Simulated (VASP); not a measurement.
# Band-edge properties of Rb2O (R-3m), part 4 of 10

Aim: the gap of Rb2O, the masses at its band edges and their response to strain. The start is a computed cell from the Materials Project.

VASP 6.6.1, plane waves and PAW; the level of theory is named at each step.

So far, least gap on mesh and path (eV): step 3 (bands on a dense mesh, LDA) 0.357; step 5 (bands with spin-orbit coupling, LDA, spin-orbit coupling) 0.355.

## (7) Dielectric tensor, Born charges and zone-centre modes

This step: LDA; plane waves and PAW (Rb_sv, O) (VASP 6.6.1).

Perturbation theory gives the screening, the Born charges and the zone-centre modes; it wants a tight threshold.

The input, INCAR:

```
SYSTEM = Rb2O
PREC = Accurate
ENCUT = 520
EDIFF = 1E-08
NELM = 100
ISMEAR = 0
SIGMA = 0.02
LREAL = .FALSE.
ALGO = Normal
GGA = CA
NBANDS = 18
LORBIT = 11
LWAVE = .FALSE.
LCHARG = .FALSE.
KPAR = 4
IBRION = 8
LEPSILON = .TRUE.
```

The input, POSCAR:

```
Rb2O
1.0
    2.1624879810      1.2485130180      5.9389880000
   -2.1624879810      1.2485130180      5.9389880000
    0.0000000000     -2.4970260360      5.9389880000
Rb O
2 1
Direct
    0.2671446482      0.2671446482      0.2671446482
    0.7328553518      0.7328553518      0.7328553518
    0.0000000000      0.0000000000      0.0000000000
```

The input, KPOINTS:

```
Automatic mesh
0
Gamma
12 12 12
0 0 0
```

Potentials, in the order of the species: Rb_sv and O (LDA family, release 64).

The run is started by

```
$ mpirun -np 4 vasp_std
```

The program printed:

```text
[... set-up lines as in an earlier step ...]
 entering main loop
       N       E                     dE             d eps       ncg     rms          rms(c)
DAV:   1     0.133532571890E+03    0.13353E+03   -0.10834E+04  6804   0.115E+03
DAV:   2    -0.735037332951E+01   -0.14088E+03   -0.13685E+03  9452   0.233E+02
DAV:   3    -0.164113669568E+02   -0.90610E+01   -0.90428E+01  9536   0.593E+01
DAV:   4    -0.165721677395E+02   -0.16080E+00   -0.16071E+00  9928   0.668E+00
[...]
DAV:  17    -0.108274835772E+02    0.84926E-07   -0.70424E-07  8468   0.377E-03    0.196E-03
DAV:  18    -0.108274835624E+02    0.14781E-07   -0.10392E-07  7610   0.218E-03    0.443E-04
DAV:  19    -0.108274835609E+02    0.15154E-08   -0.14133E-08  5444   0.728E-04
   1 F= -.10827484E+02 E0= -.10827484E+02  d E =-.785750E-17
 Linear response reoptimize wavefunctions to high precision
DAV:   1    -0.108274835608E+02    0.10573E-09   -0.95186E-09  7684   0.466E-04
DAV:   2    -0.108274835608E+02   -0.71168E-10   -0.52955E-10  4088   0.142E-04
 Linear response G [H, r] |phi>, progress :
  Direction:   1
       N       E                     dE             d eps       ncg     rms
RMM:   1    -0.733584330724E+02   -0.73358E+02    0.71181E+02 13013   0.116E+02
RMM:   2    -0.820622380387E+02   -0.87038E+01   -0.18996E+01 13259   0.226E+01
RMM:   3    -0.825542160545E+02   -0.49198E+00   -0.22486E+00 15290   0.542E+00
RMM:   4    -0.826196817234E+02   -0.65466E-01   -0.42981E-01 16098   0.184E+00
[...]
RMM:  20    -0.826316235431E+02    0.59118E-07   -0.35948E-05 10430   0.157E-03
RMM:  21    -0.826316235648E+02   -0.21706E-07   -0.46248E-06 10291   0.152E-03
RMM:  22    -0.826316235880E+02   -0.23135E-07    0.24994E-05 10220   0.149E-03
 Linear response G [H, r] |phi>, progress :
  Direction:   2
       N       E                     dE             d eps       ncg     rms
RMM:   1    -0.738541283584E+02   -0.73854E+02    0.70190E+02 13383   0.117E+02
RMM:   2    -0.822452384381E+02   -0.83911E+01   -0.18277E+01 13307   0.223E+01
RMM:   3    -0.827547384876E+02   -0.50950E+00   -0.22854E+00 15461   0.552E+00
RMM:   4    -0.828259103999E+02   -0.71172E-01   -0.40920E-01 16484   0.180E+00
[...]
RMM:  20    -0.828373624066E+02   -0.91701E-07   -0.27208E-05 10626   0.139E-03
RMM:  21    -0.828373625198E+02   -0.11320E-06   -0.38213E-05 10524   0.137E-03
RMM:  22    -0.828373624846E+02    0.35174E-07   -0.21464E-05 10382   0.135E-03
 Linear response G [H, r] |phi>, progress :
  Direction:   3
       N       E                     dE             d eps       ncg     rms
RMM:   1    -0.753399155930E+02   -0.75340E+02    0.66670E+02 12878   0.114E+02
RMM:   2    -0.820990429132E+02   -0.67591E+01   -0.12969E+01 13541   0.201E+01
RMM:   3    -0.824860203382E+02   -0.38698E+00   -0.17396E+00 15571   0.531E+00
[...]
RMM:  12    -0.227912106291E+00   -0.37805E-07   -0.34994E-08 84342   0.997E-05    0.587E-06
RMM:  13    -0.227912094936E+00    0.11355E-07   -0.30604E-08 83761   0.721E-05    0.376E-06
RMM:  14    -0.227912090031E+00    0.49049E-08    0.63250E-09 81100   0.604E-05    0.232E-06
 first order change of Fermi-energy   0.21297E-03
 force on displaced ion       1 direction 1 :  -1.569  -0.000  -0.000
 Born effective charge ion    1 direction 1 :   1.142  -0.000  -0.000
 Linear response progress:
  Degree of freedom:   2/  4
       N       E                     dE             d eps       ncg     rms          rms(c)
RMM:   1    -0.242463067506E+00   -0.24246E+00    0.20749E-01 12579   0.286E+00
RMM:   2    -0.248683595820E+00   -0.62205E-02   -0.21877E-02 13575   0.693E-01    0.109E-01
RMM:   3    -0.250460366665E+00   -0.17768E-02   -0.35357E-03 15435   0.272E-01    0.859E-02
RMM:   4    -0.250520078615E+00   -0.59712E-04   -0.18296E-04 15140   0.683E-02    0.447E-02
[...]
RMM:  12    -0.250659125928E+00    0.98858E-07   -0.29342E-07 16470   0.104E-04    0.149E-05
RMM:  13    -0.250659120965E+00    0.49623E-08   -0.14757E-07 17221   0.701E-05    0.217E-06
RMM:  14    -0.250659124853E+00   -0.38872E-08   -0.79149E-08 17428   0.513E-05    0.997E-07
 first order change of Fermi-energy   0.10354E+01
 force on displaced ion       1 direction 3 :   0.000  -0.000  -2.295
 Born effective charge ion    1 direction 3 :   0.000  -0.000   0.658
 Linear response progress:
  Degree of freedom:   3/  4
       N       E                     dE             d eps       ncg     rms          rms(c)
RMM:   1    -0.365161650409E+00   -0.36516E+00    0.25122E-01 33423   0.278E+00
RMM:   2    -0.359921643633E+00    0.52400E-02   -0.11508E-02 27926   0.388E-01    0.120E-01
RMM:   3    -0.360886456115E+00   -0.96481E-03   -0.18294E-03 32197   0.130E-01    0.774E-02
RMM:   4    -0.362164512668E+00   -0.12781E-02   -0.68754E-04 31138   0.122E-01    0.120E-02
[...]
RMM:  13    -0.361999323927E+00   -0.13228E-07   -0.14610E-08 45207   0.415E-05    0.354E-06
RMM:  14    -0.361999310565E+00    0.13362E-07   -0.19819E-08 42719   0.314E-05    0.649E-07
RMM:  15    -0.361999315776E+00   -0.52106E-08   -0.19238E-08 41588   0.278E-05    0.265E-07
 first order change of Fermi-energy  -0.23419E-03
 force on displaced ion       3 direction 1 :  -2.145   0.000  -0.000
 Born effective charge ion    3 direction 1 :  -2.283   0.000   0.000
 Linear response progress:
  Degree of freedom:   4/  4
       N       E                     dE             d eps       ncg     rms          rms(c)
RMM:   1    -0.369293389603E+00   -0.36929E+00    0.24699E-01 12720   0.278E+00
RMM:   2    -0.364410173544E+00    0.48832E-02   -0.10439E-02 10847   0.357E-01    0.161E-01
RMM:   3    -0.365066951435E+00   -0.65678E-03   -0.15462E-03 12932   0.127E-01    0.922E-02
RMM:   4    -0.366075785503E+00   -0.10088E-02   -0.10427E-03 13381   0.129E-01    0.187E-02
[...]
RMM:  13    -0.365739041831E+00    0.65848E-08    0.37258E-07 18124   0.588E-05    0.220E-06
RMM:  14    -0.365739048779E+00   -0.69476E-08    0.10902E-07 17162   0.439E-05    0.182E-06
RMM:  15    -0.365739053406E+00   -0.46275E-08    0.53055E-08 17519   0.395E-05    0.342E-07
 first order change of Fermi-energy  -0.82487E-04
 force on displaced ion       3 direction 3 :   0.000  -0.000  -2.841
 Born effective charge ion    3 direction 3 :   0.000   0.000  -1.317
 Born effective charges drift removed
 Linear response finished
```

It took 40 min on 4 MPI ranks of Intel Xeon 6975P-C (Granite Rapids), shared host; peak memory 12 GiB.

The run was cut off at its time limit.

More ranks or a longer limit might have been enough; this was not tried.

## (8) Bands on the mesh of the strain series

The unstrained gap is taken on the mesh of the strained cells, so that mesh errors cancel.

The input, INCAR:

```
SYSTEM = Rb2O
PREC = Accurate
ENCUT = 520
EDIFF = 1E-06
NELM = 100
ISMEAR = 0
SIGMA = 0.02
LREAL = .FALSE.
ALGO = Normal
GGA = CA
NBANDS = 25
LORBIT = 11
LWAVE = .FALSE.
LCHARG = .FALSE.
KPAR = 4
ISIF = 2
```

POSCAR is that of step 7.

The input, KPOINTS:

```
Automatic mesh
0
Gamma
8 8 8
0 0 0
```

The input, KPOINTS_OPT:

```
Line mode
16
Line-mode
Reciprocal
  0.00000000   0.00000000   0.00000000 GAMMA
  0.50000000   0.00000000   0.00000000 L

  0.50000000   0.00000000   0.00000000 L
  0.50000000   0.19612919  -0.19612919 B1

  0.80387081   0.50000000   0.19612919 B
  0.50000000   0.50000000   0.50000000 Z

  0.50000000   0.50000000   0.50000000 Z
  0.00000000   0.00000000   0.00000000 GAMMA

  0.00000000   0.00000000   0.00000000 GAMMA
  0.34806460   0.00000000  -0.34806460 X

  0.65193540   0.34806460   0.00000000 Q
  0.50000000   0.50000000   0.00000000 F

  0.50000000   0.50000000   0.00000000 F
  0.65193540   0.65193540   0.19612919 P1

  0.65193540   0.65193540   0.19612919 P1
  0.50000000   0.50000000   0.50000000 Z

  0.50000000   0.00000000   0.00000000 L
  0.80387081   0.34806460   0.34806460 P
```

The run is started by

```
$ mpirun -np 4 vasp_std
```

The program printed:

```text
[... set-up lines as in an earlier step ...]
 entering main loop
       N       E                     dE             d eps       ncg     rms          rms(c)
DAV:   1     0.116184050030E+03    0.11618E+03   -0.10250E+04  3250   0.826E+02
DAV:   2    -0.956547498063E+01   -0.12575E+03   -0.12006E+03  4508   0.185E+02
DAV:   3    -0.164582906134E+02   -0.68928E+01   -0.68617E+01  4632   0.398E+01
DAV:   4    -0.165732560599E+02   -0.11497E+00   -0.11488E+00  4603   0.405E+00
DAV:   5    -0.165748509790E+02   -0.15949E-02   -0.15948E-02  4531   0.446E-01    0.112E+01
DAV:   6    -0.115796006684E+02    0.49953E+01   -0.25088E+01  3483   0.191E+01    0.868E+00
DAV:   7    -0.111331212757E+02    0.44648E+00   -0.18962E+00  4111   0.536E+00    0.347E+00
DAV:   8    -0.108359364973E+02    0.29718E+00   -0.10518E+00  3757   0.392E+00    0.112E+00
DAV:   9    -0.108281307739E+02    0.78057E-02   -0.19132E-01  4057   0.130E+00    0.511E-01
DAV:  10    -0.108451645689E+02   -0.17034E-01   -0.20476E-01  4110   0.115E+00    0.830E-01
DAV:  11    -0.108311977418E+02    0.13967E-01   -0.21959E-01  3984   0.106E+00    0.358E-01
DAV:  12    -0.108274447461E+02    0.37530E-02   -0.22218E-02  3930   0.426E-01    0.692E-02
DAV:  13    -0.108274844699E+02   -0.39724E-04   -0.68411E-04  3722   0.116E-01    0.252E-02
DAV:  14    -0.108275351842E+02   -0.50714E-04   -0.13725E-04  4159   0.445E-02    0.548E-02
DAV:  15    -0.108274697578E+02    0.65426E-04   -0.30719E-04  3974   0.467E-02    0.608E-03
DAV:  16    -0.108274710182E+02   -0.12604E-05   -0.87594E-06  3642   0.123E-02    0.548E-03
DAV:  17    -0.108274704779E+02    0.54025E-06   -0.12651E-06  2151   0.295E-03
   1 F= -.10827470E+02 E0= -.10827470E+02  d E =-.608243E-20
 Start KPOINTS_OPT (optional k-point list driver)
k-point batch [1-65\144]
       N       E                     dE             ncg
DAV:   1    -0.919452205529E+04   -0.37812E+05     3250
DAV:   2    -0.164145842930E+05   -0.72201E+04     4400
DAV:   3    -0.168883766281E+05   -0.47379E+03     4643
DAV:   4    -0.168986340567E+05   -0.10257E+02     4406
DAV:   5    -0.168988008957E+05   -0.16684E+00     4496
DAV:   6    -0.168988030007E+05   -0.21050E-02     4429
DAV:   7    -0.168988030169E+05   -0.16198E-04     3846
DAV:   8    -0.168988030171E+05   -0.25603E-06     2645
[...]
k-point batch [131-144\144]
       N       E                     dE             ncg
DAV:   1     0.306982415584E+05   -0.11629E+05      700
DAV:   2     0.291588654879E+05   -0.15394E+04      933
DAV:   3     0.290491551121E+05   -0.10971E+03      997
DAV:   4     0.290464975800E+05   -0.26575E+01      968
DAV:   5     0.290464383239E+05   -0.59256E-01      965
DAV:   6     0.290464379087E+05   -0.41519E-03     1064
DAV:   7     0.290464379013E+05   -0.73359E-05      861
DAV:   8     0.290464379013E+05   -0.52623E-07      680
```

It took 93 s on 4 MPI ranks; peak memory 1.5 GiB.

From OUTCAR (step 8):

```text
   k-points           NKPTS =     65   k-points in BZ     NKDIM =     65   number of bands    NBANDS=     25

   NELECT =      24.0000    total number of electrons

 E-fermi :   0.1439

 k-point     1 :       0.0000    0.0000    0.0000
  band No.  band energies     occupation
    ...
      8     -10.0539      2.00000
      9     -10.0539      2.00000
     10      -0.8107      2.00000
     11      -0.4626      2.00000
     12      -0.4626      2.00000
     13       0.3796      0.00000
     14       4.5576      0.00000
     15       5.5953      0.00000
     16       5.5953      0.00000
     17       6.8210      0.00000
    ...

  Total       -1.1784396     -1.1784396     -0.4448209      0.0000000     -0.0000000      0.0000000
  in kB      -19.6248988    -19.6248988     -7.4077317      0.0000000     -0.0000000      0.0000000
  external PRESSURE =     -15.5525098 kB  Pullay stress =       0.0000000 kB

 POSITION                                       TOTAL-FORCE (eV/Angst)
 -----------------------------------------------------------------------------------
      0.00000      0.00000      4.75971         0.000000     -0.000000     -0.000011
      0.00000      0.00000     13.05726         0.000000      0.000000      0.000011
      0.00000      0.00000      0.00000         0.000000      0.000000     -0.000000
 -----------------------------------------------------------------------------------
    total drift:                                0.000000     -0.000000      0.000000

  FREE ENERGIE OF THE ION-ELECTRON SYSTEM (eV)
  ---------------------------------------------------
  free  energy   TOTEN  =       -10.8274704779 eV

  energy  without entropy=      -10.8274704779  energy(sigma->0) =      -10.82747048

[... 8 parts as in an earlier step ...]

[... 8 further parts left out ...]
```

Numbers from this step:

| Item | Value |
| --- | --- |
| SCF cycles | 17 |
| bands | 25 |
| free energy (TOTEN) | -10.83 eV |
| Fermi energy | 0.1439 eV |
| pressure | -1.555 GPa |
| least gap on mesh and path | 0.3565 eV |
| least direct gap on mesh and path | 0.8414 eV |

Electronic bands along the path, in eV, zero at the valence-band top; v1 is the highest filled band, c1 the lowest empty one:

| point | v3 | v2 | v1 | c1 | c2 | c3 | c4 |
| --- | --- | --- | --- | --- | --- | --- | --- |
| Γ | -0.83 | -0.48 | -0.48 | 0.36 | 4.53 | 5.57 | 5.57 |
| 0.47 of the way | -0.69 | -0.49 | -0.32 | 1.39 | 4.42 | 4.92 | 5.83 |
| L | -0.55 | -0.13 | -0.04 | 2.69 | 3.34 | 4.50 | 5.80 |
| 0.53 of the way | -0.34 | -0.18 | -0.12 | 2.77 | 3.39 | 4.83 | 4.84 |
| B1 | -0.30 | -0.23 | -0.12 | 2.97 | 3.57 | 3.79 | 5.33 |
| jump to B | -0.30 | -0.23 | -0.12 | 2.97 | 3.57 | 3.79 | 5.33 |
| 0.53 of the way | -0.70 | -0.44 | -0.26 | 2.04 | 4.18 | 4.46 | 5.01 |
| Z | -1.00 | -0.46 | -0.46 | 1.87 | 3.31 | 5.17 | 6.22 |
| 0.53 of the way | -0.93 | -0.48 | -0.48 | 0.89 | 4.28 | 5.74 | 5.82 |
| Γ | -0.83 | -0.48 | -0.48 | 0.36 | 4.53 | 5.57 | 5.57 |
| 0.53 of the way | -0.55 | -0.47 | -0.16 | 1.88 | 4.47 | 4.56 | 5.16 |
| X | -0.28 | -0.22 | -0.14 | 2.95 | 3.55 | 3.85 | 5.39 |
| jump to Q | -0.28 | -0.22 | -0.14 | 2.95 | 3.55 | 3.85 | 5.39 |
| 0.47 of the way | -0.55 | -0.18 | -0.04 | 2.78 | 3.53 | 3.79 | 5.69 |
| F | -0.72 | -0.15 | 0.00 | 2.59 | 3.42 | 3.90 | 5.86 |
| 0.47 of the way | -0.71 | -0.15 | -0.01 | 2.59 | 3.42 | 3.93 | 5.82 |
| P1 | -0.67 | -0.15 | -0.02 | 2.57 | 3.45 | 4.04 | 5.71 |
| 0.53 of the way | -0.77 | -0.40 | -0.34 | 1.97 | 4.12 | 4.42 | 5.27 |
| Z | -1.00 | -0.46 | -0.46 | 1.87 | 3.31 | 5.17 | 6.22 |
| jump to L | -0.55 | -0.13 | -0.04 | 2.69 | 3.34 | 4.50 | 5.80 |
| 0.47 of the way | -0.58 | -0.14 | -0.04 | 2.64 | 3.37 | 4.36 | 5.69 |
| P | -0.67 | -0.15 | -0.02 | 2.57 | 3.45 | 4.04 | 5.71 |

Of the projections kept (Rb, O), the largest for each band there; the rest of the weight can lie on other orbitals:

| point | v3 | v2 | v1 | c1 | c2 | c3 | c4 |
| --- | --- | --- | --- | --- | --- | --- | --- |
| Γ | O 0.92 | O 0.91 | O 0.91 | Rb 0.84 | O 0.59 | Rb 1.00 | Rb 1.00 |
| L | O 0.91 | O 0.91 | O 0.90 | Rb 0.80 | Rb 0.97 | Rb 0.99 | Rb 0.58 |
| B1 | O 0.91 | O 0.89 | O 0.92 | Rb 0.94 | Rb 0.91 | Rb 0.70 | Rb 0.93 |
| B | O 0.91 | O 0.89 | O 0.92 | Rb 0.94 | Rb 0.91 | Rb 0.70 | Rb 0.93 |
| Z | O 0.88 | O 0.92 | O 0.92 | O 0.62 | Rb 0.76 | Rb 0.72 | Rb 1.00 |
| Γ | O 0.92 | O 0.91 | O 0.91 | Rb 0.84 | O 0.59 | Rb 1.00 | Rb 1.00 |

The electronic bands as a text plot (rows in eV, shown from -1.0 to 6.4 only; labels by their first letter):

```
    6.2 |   + ++    +++++++   ++++ +        +++      +++   +++ ++
    5.9 |   ++++++           +    +            ++++++
    5.6 |+++      +     +         ++++++        ++   ++   +   +++
    5.3 |  +       +  ++ +  +   ++      +++   ++       +     +
    5.0 |   +       ++    +    +         + +++          ++  +
    4.7 |+   +    ++       + ++     ++    +             ++ +
    4.4 | ++++++++   +    + +      +  ++++++++         +  +   ++
    4.1 |      +      +  ++++     +         + +     +++  ++     +
    3.7 |       +      +++   +   +           + +++++   ++  +
    3.4 |        +++++++      +++             ++ ++++++     +++++
    3.1 |
    2.8 |        ++++++++                     ++++
    2.5 |       +        +                  ++    +++++       +++
    2.2 |      +          ++               +           ++
    1.9 |     +             +++++         +              +++++
    1.6 |    +                   +
    1.3 |   +                           ++
    1.0 |                         +
    0.7 | ++                       +  ++
    0.4 |+                          ++
    0.1 |       ****                            *******       ***
   -0.2 |   *****************           *******************   ***
   -0.5 |***********    ********************    ***  ***  *******
   -0.9 |***                ************           **   ******
         Γ       L    B|B       Z    Γ        X|Q  F P      Z|L P
```

On this path the gap is indirect, 0.36 eV, with the valence top at F and the conduction bottom at Γ. The least direct gap is 0.84 eV.

[end of part 4 of 10]

[Lines on the potential files, build, host, timing and source positions are cut from VASP's logs without a mark.]

[Logs are printed without paths, hosts, clocks, repeated set-up lines and the standing remarks that a program may print on its own settings, such as how far it seeks lower states.]

[Hosts, paths, dates, database ids (printed as entryN), source tags and the programs' standing remarks are cut or masked in the printed files.]

[In band tables of VASP the shares of atoms and orbitals are scaled to a sum of 1 inside the atoms' spheres.]

[Gaps and slopes under strain along one axis are those of the sampled path and mesh points; where strain splits equal valleys, another of them can be the edge.]
